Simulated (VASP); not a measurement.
# Li2S: cell size and functional

How much does the relaxed cell of Li2S depend on the functional? The starting structure is a measured crystal structure from the Crystallography Open Database. The first relaxation on each setting starts from this cell expanded by 3 % in volume.

Main program and level: VASP 6.6.1; Kohn-Sham DFT with plane waves and PAW; PBEsol, LDA, PBE, PBEsol + D3(BJ), r2SCAN, r2SCAN + rVV10, vdW-DF-cx and TPSS.

## 1. Starting point

It takes space group Fm-3m (No. 225, cubic). The conventional cell has a = 5.708 Å, b = 5.708 Å, c = 5.708 Å, α = 90.00°, β = 90.00°, γ = 90.00°. S has 8 Li at 2.47 Å nearest. Nearest to Li lie 4 S at 2.47 Å. Farther neighbours and most contacts between anions are not listed.

## 2. Relaxation with PBEsol

PBEsol restores the gradient expansion of exchange and is tuned for the cells of solids. This run starts from the cell of an earlier relaxation, which isn't shown; the restart sets up the plane waves anew.

Input file INCAR:

```
SYSTEM = Li2S
PREC = Accurate
ENCUT = 650
EDIFF = 1E-06
NELM = 100
ISMEAR = 1
SIGMA = 0.15
LREAL = .FALSE.
ALGO = Normal
GGA = PS
NBANDS = 12
LORBIT = 11
LWAVE = .FALSE.
LCHARG = .FALSE.
KPAR = 4
IBRION = 2
NSW = 50
ISIF = 3
EDIFFG = -0.006
```

Input file POSCAR:

```
Li2S
1.0
    0.0000000000      2.8260379614      2.8260379614
    2.8260379614      0.0000000000      2.8260379614
    2.8260379614      2.8260379614      0.0000000000
S Li
1 2
Direct
    0.0000000000      0.0000000000      0.0000000000
    0.7500000000      0.7500000000      0.7500000000
    0.2500000000      0.2500000000      0.2500000000
```

Input file KPOINTS:

```
Automatic mesh
0
Gamma
12 12 12
0 0 0
```

The projector-augmented-wave data sets are S and Li_sv (PBE family, release 64).

Started as:

```sh
$ mpirun -np 4 vasp_std
```

The program printed:

```text
[banner, memory and clock lines left out]
running    4 mpi-ranks, on    1 nodes
 distrk:  each k-point on    1 cores,    4 groups
 distr:  one band on    1 cores,    1 groups

 POSCAR found type information on POSCAR S Li
 POSCAR found :  2 types and       3 ions
|                                                                             |
|               ----> ADVICE to this user running VASP <----                  |
|                                                                             |
|     You enforced a specific xc type in the INCAR file but a different       |
|     [... a line on the potential file left out ...]
|     I HOPE YOU KNOW WHAT YOU ARE DOING!                                     |
|                                                                             |

 LDA part: xc-table for (Slater+PW92), standard interpolation
 POSCAR, INCAR and KPOINTS ok, starting setup
 FFT: planning ... GRIDC
 FFT: planning ... GRID_SOFT
 FFT: planning ... GRID
 WAVECAR not read
 entering main loop
       N       E                     dE             d eps       ncg     rms          rms(c)
DAV:   1     0.503874936607E+02    0.50387E+02   -0.62266E+03  1728   0.114E+03
DAV:   2    -0.527735916001E+01   -0.55665E+02   -0.52519E+02  2064   0.219E+02
DAV:   3    -0.124285709640E+02   -0.71512E+01   -0.71070E+01  3168   0.538E+01
DAV:   4    -0.126658941575E+02   -0.23732E+00   -0.23721E+00  2460   0.119E+01
DAV:   5    -0.126709847962E+02   -0.50906E-02   -0.50903E-02  2560   0.149E+00    0.362E+00
DAV:   6    -0.123969089363E+02    0.27408E+00   -0.45841E-01  2072   0.287E+00    0.261E+00
DAV:   7    -0.123724609842E+02    0.24448E-01   -0.12426E-01  2408   0.169E+00    0.151E+00
DAV:   8    -0.123769272569E+02   -0.44663E-02   -0.25010E-02  2420   0.961E-01    0.588E-01
DAV:   9    -0.123765502416E+02    0.37702E-03   -0.75935E-04  2280   0.178E-01    0.382E-01
DAV:  10    -0.123766018651E+02   -0.51624E-04   -0.81641E-04  1880   0.164E-01    0.190E-01
DAV:  11    -0.123765968378E+02    0.50274E-05   -0.49177E-05  2316   0.593E-02    0.789E-02
DAV:  12    -0.123765968331E+02    0.46890E-08   -0.26597E-06  2296   0.140E-02
   1 F= -.12376597E+02 E0= -.12376917E+02  d E =-.123766E+02
 curvature:   0.00 expect dE= 0.000E+00 dE for cont linesearch  0.000E+00
 trial: gam= 0.00000 g(F)=  0.850E-47 g(S)=  0.894E-05 ort = 0.000E+00 (trialstep = 0.100E+01)
 search vector abs. value=  0.894E-05
 reached required accuracy - stopping structural energy minimisation
```

Elapsed: 7.8 s, on 4 MPI ranks of Intel Xeon 6975P-C (Granite Rapids), shared host; peak memory 0.86 GiB.

Lines that name or quote the potential files are left out of all logs, and their timing lines are given in words.

From OUTCAR (step 2):

```text
ion  position               nearest neighbor table
   1  0.000  0.000  0.000-   2 2.45   2 2.45   2 2.45   3 2.45   3 2.45   3 2.45   3 2.45   2 2.45

  LATTYP: Found a face centered cubic cell.
 ALAT       =     5.6520759228

 Subroutine GETGRP returns: Found 48 space group operations
 (whereof 48 operations were pure point group operations)

The static configuration has the point symmetry O_h .

 Found     72 irreducible k-points:

   k-points           NKPTS =     72   k-points in BZ     NKDIM =     72   number of bands    NBANDS=     12

   dimension x,y,z NGX =    36 NGY =   36 NGZ =   36
   dimension x,y,z NGXF=    72 NGYF=   72 NGZF=   72

   ENCUT  =  650.0 eV  47.77 Ry    6.91 a.u.   8.31  8.31  8.31*2*pi/ulx,y,z

   NELECT =      12.0000    total number of electrons

 k-points in reciprocal lattice and weights: Automatic mesh
   0.00000000  0.00000000  0.00000000       0.001
   0.08333333  0.00000000  0.00000000       0.005
   0.16666667  0.00000000  0.00000000       0.005
   0.25000000  0.00000000  0.00000000       0.005
   0.33333333  0.00000000  0.00000000       0.005
   0.41666667  0.00000000  0.00000000       0.005
   0.50000000  0.00000000  0.00000000       0.002
   0.08333333  0.08333333  0.00000000       0.003
   0.16666667  0.08333333  0.00000000       0.014
[...]
-0.33333333  0.50000000  0.16666667       0.007
  -0.25000000  0.50000000  0.25000000       0.003

 average (electrostatic) potential at core
       1 -87.7512       2 -61.1878       3 -61.1878

 E-fermi :   1.6058

 k-point     1 :       0.0000    0.0000    0.0000
  band No.  band energies     occupation
    ...
      2     -41.8360      2.00000
      3      -9.5206      2.00000
      4       1.5639      1.45222
      5       1.5639      1.45222
      6       1.5639      1.45222
      7       5.7913      0.00000
      8       7.7220      0.00000
      9       7.7220      0.00000
     10       7.7221      0.00000
     11      12.7605      0.00000
    ...

 k-point     2 :       0.0833    0.0000    0.0000
  band No.  band energies     occupation
    ...
      2     -41.8369      2.00000
      3      -9.4936      2.00000
      4       1.2574      2.00493
      5       1.5206      1.80998
      6       1.5206      1.80998
      7       6.0145      0.00000
      8       7.8381      0.00000
      9       7.8381      0.00000
     10       7.8917      0.00000
     11      12.1256      0.00000
    ...

 k-point     3 :       0.1667    0.0000    0.0000
  band No.  band energies     occupation
    ...
      2     -41.8393      2.00000
      3      -9.4175      2.00000
      4       0.5623      2.00000
      5       1.4092      2.06891
      6       1.4092      2.06891
      7       6.4649      0.00000
      8       8.1052      0.00000
      9       8.1053      0.00000
     10       8.3635      0.00000
     11      11.4789      0.00000
    ...

  Total       -0.0136151     -0.0136151     -0.0136151      0.0000000      0.0000000      0.0000000
  in kB       -0.4832438     -0.4832438     -0.4832438      0.0000000      0.0000000      0.0000000
  external PRESSURE =      -0.4832438 kB  Pullay stress =       0.0000000 kB

  energy-cutoff  :      650.00
  volume of cell :       45.14
      direct lattice vectors                 reciprocal lattice vectors
     0.000000000  2.826037961  2.826037961    -0.176926144  0.176926144  0.176926144
     2.826037961  0.000000000  2.826037961     0.176926144 -0.176926144  0.176926144
     2.826037961  2.826037961  0.000000000     0.176926144  0.176926144 -0.176926144

 POSITION                                       TOTAL-FORCE (eV/Angst)
 -----------------------------------------------------------------------------------
      0.00000      0.00000      0.00000        -0.000000      0.000000     -0.000000
      4.23906      4.23906      4.23906         0.000000      0.000000     -0.000000
      1.41302      1.41302      1.41302        -0.000000     -0.000000      0.000000
 -----------------------------------------------------------------------------------
    total drift:                                0.000000      0.000000      0.000000

  FREE ENERGIE OF THE ION-ELECTRON SYSTEM (eV)
  ---------------------------------------------------
  free  energy   TOTEN  =       -12.3765968331 eV

  energy  without entropy=      -12.3775566444  energy(sigma->0) =      -12.37691677

 reached required accuracy - stopping structural energy minimisation

 total charge
# of ion       s       p       d       tot
------------------------------------------
    1        1.297   2.478   0.000   3.775
    2        2.023   0.067   0.000   2.090
    3        2.023   0.067   0.000   2.090
--------------------------------------------------
tot          5.343   2.611   0.000   7.954

[... 3 further parts left out ...]
```

The PAW data sets were made with PBE, which is usual practice but a small mismatch for other functionals. Methfessel-Paxton smearing is not meant for a cell with a gap. The run keeps the 48 symmetry operations of its start, so it cannot find a distortion of lower symmetry.

With PBEsol the relaxed cell holds 15.047 Å³ an atom, -2.91 % against the measured cell, with a = 5.652 Å.

## 3. Relaxation with LDA

LDA, the lowest rung, knows the local density alone. This run starts from the cell of an earlier relaxation, which isn't shown; the restart sets up the plane waves anew.

Changes to INCAR since step 2:

```diff
@@ -9,3 +9,3 @@
 ALGO = Normal
-GGA = PS
+GGA = CA
 NBANDS = 12
```

Input file POSCAR:

```
Li2S
1.0
    0.0000000000      2.7804355745      2.7804355745
    2.7804355745      0.0000000000      2.7804355745
    2.7804355745      2.7804355745      0.0000000000
S Li
1 2
Direct
    0.0000000000      0.0000000000      0.0000000000
    0.7500000000      0.7500000000      0.7500000000
    0.2500000000      0.2500000000      0.2500000000
```

KPOINTS is that of step 2.

The projector-augmented-wave data sets are S and Li_sv (LDA family, release 64).

Started as:

```sh
$ mpirun -np 4 vasp_std
```

The program printed:

```text
[banner, memory and clock lines left out]
running    4 mpi-ranks, on    1 nodes
[...]
LDA part: xc-table for (Slater(with rela. corr.)+CA(PZ))
 , standard interpolation
 POSCAR, INCAR and KPOINTS ok, starting setup
[...]
entering main loop
       N       E                     dE             d eps       ncg     rms          rms(c)
DAV:   1     0.488324809271E+02    0.48832E+02   -0.61716E+03  1728   0.113E+03
DAV:   2    -0.600430335047E+01   -0.54837E+02   -0.52049E+02  2088   0.223E+02
DAV:   3    -0.131688716900E+02   -0.71646E+01   -0.71203E+01  3248   0.532E+01
DAV:   4    -0.133459438531E+02   -0.17707E+00   -0.17699E+00  2348   0.114E+01
[...]
DAV:  10    -0.130134762417E+02    0.34182E-04   -0.30322E-04  1892   0.105E-01    0.102E-01
DAV:  11    -0.130134732148E+02    0.30269E-05   -0.38827E-05  2240   0.463E-02    0.593E-02
DAV:  12    -0.130134731414E+02    0.73403E-07   -0.37955E-06  2148   0.150E-02
   1 F= -.13013473E+02 E0= -.13013738E+02  d E =-.130135E+02
[...]
reached required accuracy - stopping structural energy minimisation
```

It took 7.6 s on 4 MPI ranks; peak memory 0.76 GiB.

OUTCAR, selected parts (step 3):

```text
  Total        0.0053071      0.0053071      0.0053071      0.0000000      0.0000000     -0.0000000
  in kB        0.1977892      0.1977892      0.1977892      0.0000000      0.0000000     -0.0000000
  external PRESSURE =       0.1977892 kB  Pullay stress =       0.0000000 kB

 POSITION                                       TOTAL-FORCE (eV/Angst)
 -----------------------------------------------------------------------------------
      0.00000      0.00000      0.00000        -0.000000     -0.000000     -0.000000
      4.17065      4.17065      4.17065         0.000000      0.000000      0.000000
      1.39022      1.39022      1.39022        -0.000000     -0.000000     -0.000000
 -----------------------------------------------------------------------------------
    total drift:                                0.000000      0.000000      0.000000

  FREE ENERGIE OF THE ION-ELECTRON SYSTEM (eV)
  ---------------------------------------------------
  free  energy   TOTEN  =       -13.0134731414 eV

  energy  without entropy=      -13.0142681902  energy(sigma->0) =      -13.01373816

[... 2 parts as in an earlier step ...]

[... 2 further parts left out ...]
[key lines of the parts left out:]
E-fermi :   1.9043
```

With LDA the relaxed cell holds 14.330 Å³ an atom, -7.54 % against the measured cell, with a = 5.561 Å. That is -4.76 % from PBEsol.

## 4. Relaxation with PBE

PBE, the usual starting point, adds the gradient of the density. This run starts from the cell of an earlier relaxation, which isn't shown; the restart sets up the plane waves anew.

Changes to INCAR since step 3:

```diff
@@ -9,3 +9,3 @@
 ALGO = Normal
-GGA = CA
+GGA = PE
 NBANDS = 12
```

Input file POSCAR:

```
Li2S
1.0
    0.0000000000      2.8492445037      2.8492445037
    2.8492445037      0.0000000000      2.8492445037
    2.8492445037      2.8492445037      0.0000000000
S Li
1 2
Direct
    0.0000000000      0.0000000000      0.0000000000
    0.7500000000      0.7500000000      0.7500000000
    0.2500000000      0.2500000000      0.2500000000
```

KPOINTS is that of step 3.

Potentials, in the order of the species: S and Li_sv (PBE family, release 64).

Started as:

```sh
$ mpirun -np 4 vasp_std
```

The program printed:

```text
[banner, memory and clock lines left out]
running    4 mpi-ranks, on    1 nodes
[...]
LDA part: xc-table for (Slater+PW92), standard interpolation
 POSCAR, INCAR and KPOINTS ok, starting setup
[...]
entering main loop
       N       E                     dE             d eps       ncg     rms          rms(c)
DAV:   1     0.489775416448E+02    0.48978E+02   -0.60832E+03  1728   0.113E+03
DAV:   2    -0.482531566173E+01   -0.53803E+02   -0.51278E+02  2056   0.216E+02
DAV:   3    -0.120936763292E+02   -0.72684E+01   -0.72281E+01  3320   0.532E+01
DAV:   4    -0.122921880401E+02   -0.19851E+00   -0.19842E+00  2308   0.119E+01
[...]
DAV:  12    -0.119950227878E+02   -0.21295E-05   -0.29239E-06  2152   0.145E-02    0.765E-02
DAV:  13    -0.119950232529E+02   -0.46516E-06   -0.14032E-05  2224   0.194E-02    0.685E-03
DAV:  14    -0.119950232080E+02    0.44958E-07   -0.57505E-07  1200   0.702E-03
   1 F= -.11995023E+02 E0= -.11995384E+02  d E =-.119950E+02
[...]
reached required accuracy - stopping structural energy minimisation
```

The job ended after 9 s (4 MPI ranks; peak memory 0.87 GiB; 28 s of CPU time).

Parts of OUTCAR (step 4):

```text
  Total       -0.0030523     -0.0030523     -0.0030523      0.0000000      0.0000000      0.0000000
  in kB       -0.1057098     -0.1057098     -0.1057098      0.0000000      0.0000000      0.0000000
  external PRESSURE =      -0.1057098 kB  Pullay stress =       0.0000000 kB

 POSITION                                       TOTAL-FORCE (eV/Angst)
 -----------------------------------------------------------------------------------
      0.00000      0.00000      0.00000         0.000000     -0.000000     -0.000000
      4.27387      4.27387      4.27387         0.000000      0.000000      0.000000
      1.42462      1.42462      1.42462        -0.000000     -0.000000      0.000000
 -----------------------------------------------------------------------------------
    total drift:                                0.000000      0.000000      0.000000

  FREE ENERGIE OF THE ION-ELECTRON SYSTEM (eV)
  ---------------------------------------------------
  free  energy   TOTEN  =       -11.9950232080 eV

  energy  without entropy=      -11.9961043687  energy(sigma->0) =      -11.99538359

[... 2 parts as in an earlier step ...]

[... 2 further parts left out ...]
[key lines of the parts left out:]
E-fermi :   1.5013
```

With PBE the relaxed cell holds 15.420 Å³ an atom, -0.50 % against the measured cell, with a = 5.698 Å. That is +2.48 % from PBEsol.

## 5. Relaxation with PBEsol + D3(BJ)

D3 with Becke-Johnson damping keeps a finite attraction at short range. This run starts from the cell of an earlier relaxation, which isn't shown; the restart sets up the plane waves anew.

Changes to INCAR since step 4:

```diff
@@ -9,3 +9,4 @@
 ALGO = Normal
-GGA = PE
+GGA = PS
+IVDW = 12
 NBANDS = 12
```

Input file POSCAR:

```
Li2S
1.0
    0.0000000000      2.7723771402      2.7723771402
    2.7723771402      0.0000000000      2.7723771402
    2.7723771402      2.7723771402      0.0000000000
S Li
1 2
Direct
    0.0000000000      0.0000000000      0.0000000000
    0.7500000000      0.7500000000      0.7500000000
    0.2500000000      0.2500000000      0.2500000000
```

KPOINTS is that of step 4.

Started as:

```sh
$ mpirun -np 4 vasp_std
```

The program printed:

```text
[banner, memory and clock lines left out]
running    4 mpi-ranks, on    1 nodes
[...]
[... a notice as in an earlier step ...]

 LDA part: xc-table for (Slater+PW92), standard interpolation
 POSCAR, INCAR and KPOINTS ok, starting setup
[...]
entering main loop
       N       E                     dE             d eps       ncg     rms          rms(c)
DAV:   1     0.496801526816E+02    0.49680E+02   -0.62179E+03  1728   0.114E+03
DAV:   2    -0.513835485902E+01   -0.54819E+02   -0.52067E+02  2112   0.222E+02
DAV:   3    -0.124322977793E+02   -0.72939E+01   -0.72463E+01  3204   0.540E+01
DAV:   4    -0.126386939098E+02   -0.20640E+00   -0.20629E+00  2364   0.121E+01
[...]
DAV:  10    -0.123531242725E+02   -0.38258E-04   -0.66930E-04  1852   0.154E-01    0.187E-01
DAV:  11    -0.123531204059E+02    0.38666E-05   -0.43355E-05  2300   0.565E-02    0.750E-02
DAV:  12    -0.123531204372E+02   -0.31314E-07   -0.37052E-06  2220   0.159E-02
   1 F= -.13084909E+02 E0= -.13085177E+02  d E =-.130849E+02
[...]
reached required accuracy - stopping structural energy minimisation
```

Run time: 7.8 s. Hardware: 4 MPI ranks; peak memory 0.9 GiB.

From OUTCAR (step 5):

```text
 Edisp (eV)   -0.73179

  Total      -0.01340    -0.01340    -0.01340     0.00000    -0.00000    -0.00000
  in kB      -0.50390    -0.50390    -0.50390     0.00000    -0.00000    -0.00000
  external pressure =       -0.50 kB  Pullay stress =        0.00 kB

 POSITION                                       TOTAL-FORCE (eV/Angst)
 -----------------------------------------------------------------------------------
      0.00000      0.00000      0.00000        -0.000000     -0.000000      0.000000
      4.15857      4.15857      4.15857         0.000000      0.000000      0.000000
      1.38619      1.38619      1.38619        -0.000000     -0.000000     -0.000000
 -----------------------------------------------------------------------------------
    total drift:                                0.000000      0.000000      0.000000

  FREE ENERGIE OF THE ION-ELECTRON SYSTEM (eV)
  ---------------------------------------------------
  free  energy   TOTEN  =       -13.0849093174 eV

  energy  without entropy=      -13.0857124114  energy(sigma->0) =      -13.08517702

[... 2 parts as in an earlier step ...]

[... 2 further parts left out ...]
[key lines of the parts left out:]
E-fermi :   1.9848
```

With PBEsol + D3(BJ) the relaxed cell holds 14.206 Å³ an atom, -8.34 % against the measured cell, with a = 5.545 Å. That is -5.59 % from PBEsol.

[end of part 1 of 2]

[Lines on the potential files, build, host, timing and source positions are cut from VASP's logs without a mark.]

[Logs are printed without paths, hosts, clocks, repeated set-up lines and the standing remarks that a program may print on its own settings, such as how far it seeks lower states.]

[Hosts, paths, dates, database ids (printed as entryN), source tags and the programs' standing remarks are cut or masked in the printed files.]
